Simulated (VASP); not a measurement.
A run of VASP 6.6.1 is set up as follows.

File INCAR:

```
ALGO = Normal
EDIFF = 1E-6
EDIFFG = -0.005
ENCUT = 600
GGA = PS
IBRION = 2
ISIF = 3
ISMEAR = 0
KPAR = 4
LASPH = True
LCHARG = False
LREAL = False
LWAVE = False
NELM = 100
NSW = 60
PREC = Accurate
SIGMA = 0.02
```

KPOINTS

```
k-points
0
Gamma
  6 6 4
```

Contents of POSCAR:

```
LuBi2ClO4
1.0
    3.8232000000      0.0000000000      0.0000000000
    0.0000000000      3.8232000000      0.0000000000
    0.0000000000      0.0000000000      8.8560000000
Bi Lu Cl O
2 1 1 4
Direct
    0.5000000000      0.5000000000      0.2807000000
    0.5000000000      0.5000000000      0.7193000000
    0.0000000000      0.0000000000      0.0000000000
    0.0000000000      0.0000000000      0.5000000000
    0.0000000000      0.5000000000      0.1520000000
    0.5000000000      0.0000000000      0.1520000000
    0.0000000000      0.5000000000      0.8480000000
    0.5000000000      0.0000000000      0.8480000000
```

Potentials or basis: VASP PAW PBE potentials, release 64 (Bi_d, Lu, Cl, O).

Run with:

```console
$ cat potpaw_PBE.64/Bi_d/POTCAR potpaw_PBE.64/Lu/POTCAR potpaw_PBE.64/Cl/POTCAR potpaw_PBE.64/O/POTCAR > POTCAR
$ mpirun -np 4 vasp_std > vasp.out
```

Predict the space group after relaxing (to 0.05 Å).

P4/mmm (No. 123).

What does it give for the relaxed cell?

a = 3.820 Å, b = 3.820 Å, c = 8.804 Å, α = 90.00°, β = 90.00°, γ = 90.00°.

Forces in eV/Å, atoms in the order of the input:
```
Bi   0.000  0.000 -0.001
Bi   0.000  0.000  0.001
Lu   0.000  0.000  0.000
Cl   0.000  0.000  0.000
O    0.000  0.000  0.004
O    0.000  0.000  0.004
O    0.000  0.000 -0.004
O    0.000  0.000 -0.004
```

Caveat: the PAW data sets were made with another functional, which shifts forces and pressure a little.

Cost: the PBEsol cell relaxation behind this (8 atoms in its input) took 9 min of wall time on 4 MPI ranks of Intel Xeon Platinum 8488C (Sapphire Rapids). The host was shared with other jobs.
